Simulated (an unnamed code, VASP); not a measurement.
**LiCl: VASP beside the unnamed code**

One calculation is typed for both programs; each brings its own data sets. How far apart do they land? The structure shown is the end of the unnamed-code relaxation below.

Method: plane waves, with VASP 6.6.1 beside it; HSE06, in the unnamed code.

### 1. Set-up

Symmetry: Fm-3m, No. 225, cubic system. Conventional cell: a = 5.115 Å, b = 5.115 Å, c = 5.115 Å, α = 90.00°, β = 90.00°, γ = 90.00°. Nearest to Li lie 6 Cl at 2.56 Å. Nearest to Cl lie 6 Li at 2.56 Å. Farther neighbours and most contacts between anions are not listed.

### 2. The unnamed code: relaxation, HSE06

The unnamed code runs on its default PAW (the set named soft_2) files.

This run makes the geometry at which the two programs are then compared.

Contents of input.yaml:

```yaml
crystal:
  lattice:
    - [0.0, 2.56477, 2.56477]
    - [2.56477, 0.0, 2.56477]
    - [2.56477, 2.56477, 0.0]
  atoms:
    - { symbol: Li, position: [0.0, 0.0, 0.0] }
    - { symbol: Cl, position: [0.5, 0.5, 0.5] }
kpoints:
  mp_grid: { grid: [6, 6, 6] }
hamiltonian:
  xc: hse06
scf:
  occupations: { method: gaussian, width: 0.02 }
output:
  forces: true
  stress: true
  eigenvalues: true
relax:
  adjacent_minimum: "off"
  f_tol: 0.005
  max_steps: 15
  cell: { stress_tol: 0.03 }
```

Started as:

```bash
$ dft run input.yaml --threads 4 --pin off --max-ram 8192MiB --backend cpu --events-out ev --progress --plain --runs-dir out
```

Numbers of over 12 decimals in the logs are rounded to 6 here.

The program printed:

```text
Engine: dft, aarch64-unknown-linux-gnu
Pseudopotentials: kind: paw
Pseudopotential: Li, paw, valence charge 3, recommended cutoff 420 eV (normal), Li.paw
Pseudopotential: Cl, paw, valence charge 7, recommended cutoff 420 eV (normal), Cl.paw
Functional definition: HSE06
  parameter a = 0.25
  parameter omega = 0.11/bohr
  exchange = pbe_x - a*pbe_x_sr(omega) + a*exact_x_sr(omega)
  correlation = pbe_c
Crystal: 2 atoms, lattice volume = 33.742 Å³
Basis set: ecut = 420 eV, 645 PW (Γ), exchange–correlation on 50×50×50 points (8 copies of the dense FFT grid, shifted against one another)
Bands: 9, of which v1, the nominal top of the filled ones, is band 5 counted from 1 (4 counted from 0)
Symmetry: 48 space group operations
Space group: Fm-3m (ITA 225), of the structure as read, at distance tolerance 3.2e-5 Å
k-points: 16 of 216
Non-local potential: Li, projectors of the file, l = 0: 3, l = 1: 2, l = 2: 1
Non-local potential: Cl, projectors of the file, l = 0: 2, l = 1: 2, l = 2: 2
PAW form: soft (Blöchl's): semilocal exchange-correlation on the pseudo side does not see the compensation charge
PAW frozen core: Cl, regenerated for the run's functional, and the local potential with it (the file was generated under x = pbe(κ = 0.804, μ = 0.219515), c = pbe(β = 0.066725))
PAW one-centre angular grid: Li, 110 points (default); XC on 96 Gauss nodes
PAW one-centre angular grid: Cl, 110 points (default); XC on 64 Gauss nodes
Initial density: superposition of atomic densities (neutral atoms: chi_scale 0, normalization atom), corrected by the library's trained network
Initial wavefunctions: pseudopotential atomic-orbital guess
Functional: x = pbe(κ = 0.804, μ = 0.219515), c = pbe(β = 0.066725), warm-up for x = pbe(κ = 0.804, μ = 0.219515) + 0.25 (exact − pbe) at short range (hse, ω = 0.207870 Å⁻¹), c = pbe(β = 0.066725); HSE06 as pw.x's `hse` composes it (authors' and Libxc's form: `xc: wpbeh`)
SCF iter   1: F=—  HF=-1287.831935 eV  |F-HF|=—  |Δ(HF+E_count)|=         —  Δρ=6.08e-4  dr2=1.64e-4  ethr=1.77e-3  ⟨swp⟩=2.0  Hψ=1019  notcnv=0
preconditioner: auto → none  [insulator: Δε(μ)=6.325 eV  Ē_g=14.112 eV  σ=0.020 eV  W_gap=1.00  n_scr=8 (ndim 8)  ℏωp=18.1 eV  f_vac=0.000  D(μ)=0.00/eV (n_scr^D=0)]
iter 2 solved again at ethr=3.05e-8 eV; its pass at ethr=1.64e-6 eV (dr2=3.05e-6 eV) is discarded
SCF iter   2: F=-1287.831778 eV  HF=-1287.831796 eV  |F-HF|=1.73e-5  |Δ(HF+E_count)|=   1.40e-4  Δρ=9.76e-5  dr2=3.04e-6  ethr=3.05e-8  ⟨swp⟩=2.2  Hψ=605  notcnv=0
SCF 1 stopped early in 2 iterations: F = -1287.831778 eV  dr2 = 3.04e-6
  greatest PAW one-centre occupation: 1.000 electrons in one spin orbital (limit 2), on the Li atom at site 0 (counted from 0), in its partial waves of l = 0
Initial density: handed on by an earlier stage of this run
Initial wavefunctions: those handed on with the density
Functional: x = pbe(κ = 0.804, μ = 0.219515) + 0.25 (exact − pbe) at short range (hse, ω = 0.207870 Å⁻¹), c = pbe(β = 0.066725); HSE06 as pw.x's `hse` composes it (authors' and Libxc's form: `xc: wpbeh`)
Exchange kernel: α = 0.2500, screened, ω = 0.2079 Å⁻¹, Wigner–Seitz truncation, v(0) = 1045.8248 eV·Å³, q-mesh 6×6×6, nearest image of the exchange supercell L = 21.76 Å, pair-density grid 15×15×15, without the augmentation charges, whose exchange is taken in its separable form by FFT convolution over the k-point mesh (sized by the pseudopotential files, 20×20×20 at the most), smooth part of the exact exchange by density-matrix convolution
Frozen-core exchange: fock
SCF iter   1: F=—  HF=-1288.688839 eV  |F-HF|=—  |Δ(HF+E_count)|=         —  Δρ=3.02e-3  dr2=1.77e-3  ethr=3.04e-7  ⟨swp⟩=7.0  Hψ=740  notcnv=0
preconditioner: auto → none  [insulator: Δε(μ)=7.698 eV  Ē_g=16.027 eV  σ=0.020 eV  W_gap=1.00  n_scr=8 (ndim 8)  ℏωp=18.1 eV  f_vac=0.000  D(μ)=0.00/eV (n_scr^D=0)]
SCF iter   2: F=—  HF=-1288.688343 eV  |F-HF|=—  |Δ(HF+E_count)|=   4.95e-4  Δρ=1.41e-3  dr2=5.11e-4  ethr=3.04e-7  ⟨swp⟩=4.0  Hψ=320  notcnv=0
SCF iter   3: F=—  HF=-1288.688230 eV  |F-HF|=—  |Δ(HF+E_count)|=   1.13e-4  Δρ=3.76e-5  dr2=1.02e-4  ethr=3.04e-7  ⟨swp⟩=3.0  Hψ=348  notcnv=0
SCF iter   4: F=—  HF=-1288.689328 eV  |F-HF|=—  |Δ(HF+E_count)|=   1.10e-3  Δρ=2.10e-4  dr2=1.21e-5  ethr=6.95e-9  ⟨swp⟩=4.4  Hψ=402  notcnv=0
SCF iter   5: F=-1288.689325 eV  HF=-1288.689326 eV  |F-HF|=1.23e-6  |Δ(HF+E_count)|=   1.59e-6  Δρ=3.15e-5  dr2=8.56e-7  ethr=6.95e-9  ⟨swp⟩=4.0  Hψ=322  notcnv=0
SCF 2 stopped early in 5 iterations: F = -1288.689325 eV  dr2 = 8.56e-7
  greatest PAW one-centre occupation: 0.999 electrons in one spin orbital (limit 2), on the Li atom at site 0 (counted from 0), in its partial waves of l = 0
hybrid outer 1: dexx = +1.222e-3 eV, tail = 4.01e-6 eV
[...]
hybrid outer 1: dexx = +7.405e-5 eV, tail = 2.53e-7 eV
Exchange kernel: α = 0.2500, screened, ω = 0.2079 Å⁻¹, Wigner–Seitz truncation, v(0) = 1045.7868 eV·Å³, q-mesh 6×6×6, nearest image of the exchange supercell L = 21.70 Å, pair-density grid 15×15×15, without the augmentation charges, whose exchange is taken in its separable form by FFT convolution over the k-point mesh (sized by the pseudopotential files, 20×20×20 at the most), smooth part of the exact exchange by density-matrix convolution
Frozen-core exchange: fock
[...]
Exchange kernel: α = 0.2500, screened, ω = 0.2079 Å⁻¹, Wigner–Seitz truncation, v(0) = 1045.7868 eV·Å³, q-mesh 6×6×6, nearest image of the exchange supercell L = 21.70 Å, pair-density grid 15×15×15, without the augmentation charges, whose exchange is taken in its separable form by FFT convolution over the k-point mesh (sized by the pseudopotential files, 20×20×20 at the most), smooth part of the exact exchange by density-matrix convolution
Frozen-core exchange: fock
iter 1 solved again at ethr=1.63e-12 eV; its pass at ethr=1.00e-1 eV (dr2=1.63e-10 eV) is discarded
SCF iter   1: F=—  HF=-1288.689581 eV  |F-HF|=—  |Δ(HF+E_count)|=         —  Δρ=2.22e-6  dr2=2.04e-10  ethr=1.63e-12  ⟨swp⟩=15.4  Hψ=1399  notcnv=5  reapply=1
preconditioner: auto → none  [insulator: Δε(μ)=8.253 eV  Ē_g=16.466 eV  σ=0.020 eV  W_gap=1.00  n_scr=8 (ndim 8)  ℏωp=18.2 eV  f_vac=0.000  D(μ)=0.00/eV (n_scr^D=0)]
SCF iter   2: F=—  HF=-1288.689581 eV  |F-HF|=—  |Δ(HF+E_count)|=  4.66e-11  Δρ=1.12e-6  dr2=6.92e-11  ethr=1.63e-12  ⟨swp⟩=3.8  Hψ=252  notcnv=0
SCF iter   3: F=—  HF=-1288.689581 eV  |F-HF|=—  |Δ(HF+E_count)|=  7.03e-11  Δρ=1.02e-7  dr2=7.45e-11  ethr=1.00e-12  ⟨swp⟩=3.0  Hψ=240  notcnv=0
SCF iter   4: F=—  HF=-1288.689581 eV  |F-HF|=—  |Δ(HF+E_count)|=   4.99e-9  Δρ=3.28e-7  dr2=1.09e-11  ethr=1.00e-12  ⟨swp⟩=5.4  Hψ=465  notcnv=0
SCF iter   5: F=-1288.689581 eV  HF=-1288.689581 eV  |F-HF|=7.28e-12  |Δ(HF+E_count)|=  5.89e-11  Δρ=6.02e-8  dr2=9.11e-13  ethr=1.00e-12  ⟨swp⟩=3.0  Hψ=240  notcnv=0
SCF 11 converged in 5 iterations: F = -1288.689581 eV  dr2 = 9.11e-13
hybrid outer 1: dexx = +5.313e-9 eV, tail = 1.31e-11 eV
Exchange kernel: α = 0.2500, screened, ω = 0.2079 Å⁻¹, Wigner–Seitz truncation, v(0) = 1045.7868 eV·Å³, q-mesh 6×6×6, nearest image of the exchange supercell L = 21.70 Å, pair-density grid 15×15×15, without the augmentation charges, whose exchange is taken in its separable form by FFT convolution over the k-point mesh (sized by the pseudopotential files, 20×20×20 at the most), smooth part of the exact exchange by density-matrix convolution
Frozen-core exchange: fock
SCF iter   1: F=—  HF=-1288.689581 eV  |F-HF|=—  |Δ(HF+E_count)|=         —  Δρ=8.25e-8  dr2=1.42e-12  ethr=1.00e-12  ⟨swp⟩=11.4  Hψ=744  notcnv=0
SCF iter   2: F=-1288.689581 eV  HF=-1288.689581 eV  |F-HF|=0.00e0  |Δ(HF+E_count)|=  1.36e-12  Δρ=1.33e-8  dr2=2.76e-14  ethr=1.00e-12  ⟨swp⟩=2.0  Hψ=224  notcnv=0
SCF 12 converged in 2 iterations: F = -1288.689581 eV  dr2 = 2.76e-14
  Residual-converged pass: ⟨swp⟩=3.1  Hψ=304  notcnv=0  max |occ|·‖R‖ = 8.2e-9 eV (tolerance 1.0e-8 eV)  dr2=3.31e-14  dr2_onsite=3.96e-15  max |Δocc| = 0.0e0
hybrid outer 2: dexx = +2.203e-13 eV, tail = 6.43e-14 eV, Δε = 1.29e-6 eV (about 1.04e-7 eV left of the loop's levels)
relax step   4: F+E_penalty+E_count = -1288.68958088 eV  Δ(F+E_penalty+E_count) = +5.450e-6 eV  max|allowed force component| = 1.164e-29 eV/Å  Δτ_max = 0.0000 Å  P = +0.002 GPa  Ω = 33.464 Å³  stress off target by 1.53e-3 GPa  SCF on the basis re-selected at this cell (its energy is not comparable with the rows above)  (7 SCF iters)
basis re-selected at this cell: Δ(F+E_penalty+E_count) = +5.450e-6 eV, ΔP = +0.000 GPa vs the last step (what re-selecting the basis moved, of the pressure what is left beyond the Pulay correction that the steps carried, after the strain that the cell walked since its last selection, with what the two solves' SCF thresholds leave and, on support functions, any second-order correction that the steps lacked; it is no m [...]
hybrid SCF converged: 2 outer / 7 inner (+0 warm-up), last move |dexx| = 2.20e-13 eV, tail = 6.43e-14 eV
Stability not checked: this state was not tested for a lower state beside it, because the functional holds exact exchange (a hybrid, or Hartree-Fock), whose exchange loop this test does not read (fock_operator; see scf.lower_state_search)
Free energy (F): -1288.689581 eV
Frozen-core exchange: fock
Harris-Foulkes:  -1288.689581 eV  (|F-HF|=0.00e0)
Internal energy: -1288.689581 eV  (E = F + TS)
E sigma→0 (E₀):  -1288.689581 eV
Fermi energy:    4.705326 eV
--- Per-component energies (eV) ---
  E_band       = -120.736202
  E_kinetic    = 183.809816
  E_local      = -323.050862  (includes V_loc(G=0)·N_el)
  E_nonlocal   = -4.900531
  E_hartree    = 94.238410
  E_xc         = -95.566836
  E_vxc        = -109.502294  (∫ρ·V_xc dr)
  E_exx        = -26.853478  (= α·E_x^exact, valence–valence)
  E_paw        = -677.556529  (= ΣΔE_a)
  E_vpaw       = -1.862287  (= ΣTr[D̂ρ^β])
  E_aug_tail   = 0.000094  (compensation charges beyond the density's cutoff)
  E_ewald      = -438.698514
  E_core_change = -0.111150  (= ΣΔE_core)
  E_smearing   = -0.000000  (= −TS)
  E_closure    = 0.000000  (closes the sum)
  Σ components = -1288.689581   (vs F -1288.689581, Δ=0.00e0)
--- Forces (eV/Å), atoms counted from 1 ---
  atom   1  Li    -0.00000000     0.00000000     0.00000000
  atom   2  Cl     0.00000000    -0.00000000    -0.00000000
  max |Σ_I F_I| component: 2.09e-29 eV/Å
--- Stress (GPa, compression-positive) ---
        0.001531      -0.000000      -0.000000
       -0.000000       0.001531      -0.000000
       -0.000000      -0.000000       0.001531
  P = ⅓ Tr σ = 0.0015 GPa (0.015 kbar)
--- Band table (eV; the first three rows and the last of 16) ---
  k-point 0: bands = ["-45.4323", "-13.8719", "0.8176", "0.8176", "0.8176", "8.5930", "14.1925", "14.1925", "14.1925"]
  k-point 1: bands = ["-45.4315", "-13.7267", "-0.1067", "0.7405", "0.7405", "9.3032", "13.1974", "13.8334", "13.8334"]
  k-point 2: bands = ["-45.4300", "-13.4104", "-1.6059", "0.5974", "0.5974", "9.2833", "12.3461", "12.3461", "14.1927"]
  k-point 15: bands = ["-45.4278", "-12.9720", "-1.9320", "-0.9787", "-0.3513", "11.0040", "11.6134", "13.7715", "13.8827"]
--- Relaxed structure (3 steps of the walk, 3 accepted, 1 SCFs on fresh bases) ---
  F+E_penalty+E_count = -1288.68958088 eV   max|allowed force component| = 1.164e-29 eV/Å   (the final SCF, on the basis selected at the relaxed cell)
  cell:  # Å, volume = 33.4641 Å³
    - [0, 2.557700, 2.557700]
    - [2.557700, 0, 2.557700]
    - [2.557700, 2.557700, 0]
  atoms:
    - { symbol: Li, position: [0, 0, 0] }
    - { symbol: Cl, position: [0.500000, 0.500000, 0.500000] }
```

It took 28 s on 4 threads of Arm Neoverse N1, shared host; peak memory 0.85 GiB.

(Part 1 of 2 ends here.)

[Lines on the potential files, build, host, timing and source positions are cut from VASP's logs without a mark.]

[Logs are printed without paths, hosts, clocks, repeated set-up lines and the standing remarks that a program may print on its own settings, such as how far it seeks lower states.]

[Hosts, paths, dates, database ids (printed as entryN), source tags and the programs' standing remarks are cut or masked in the printed files.]

[VASP runs that did not converge can be left out without a line of their own.]
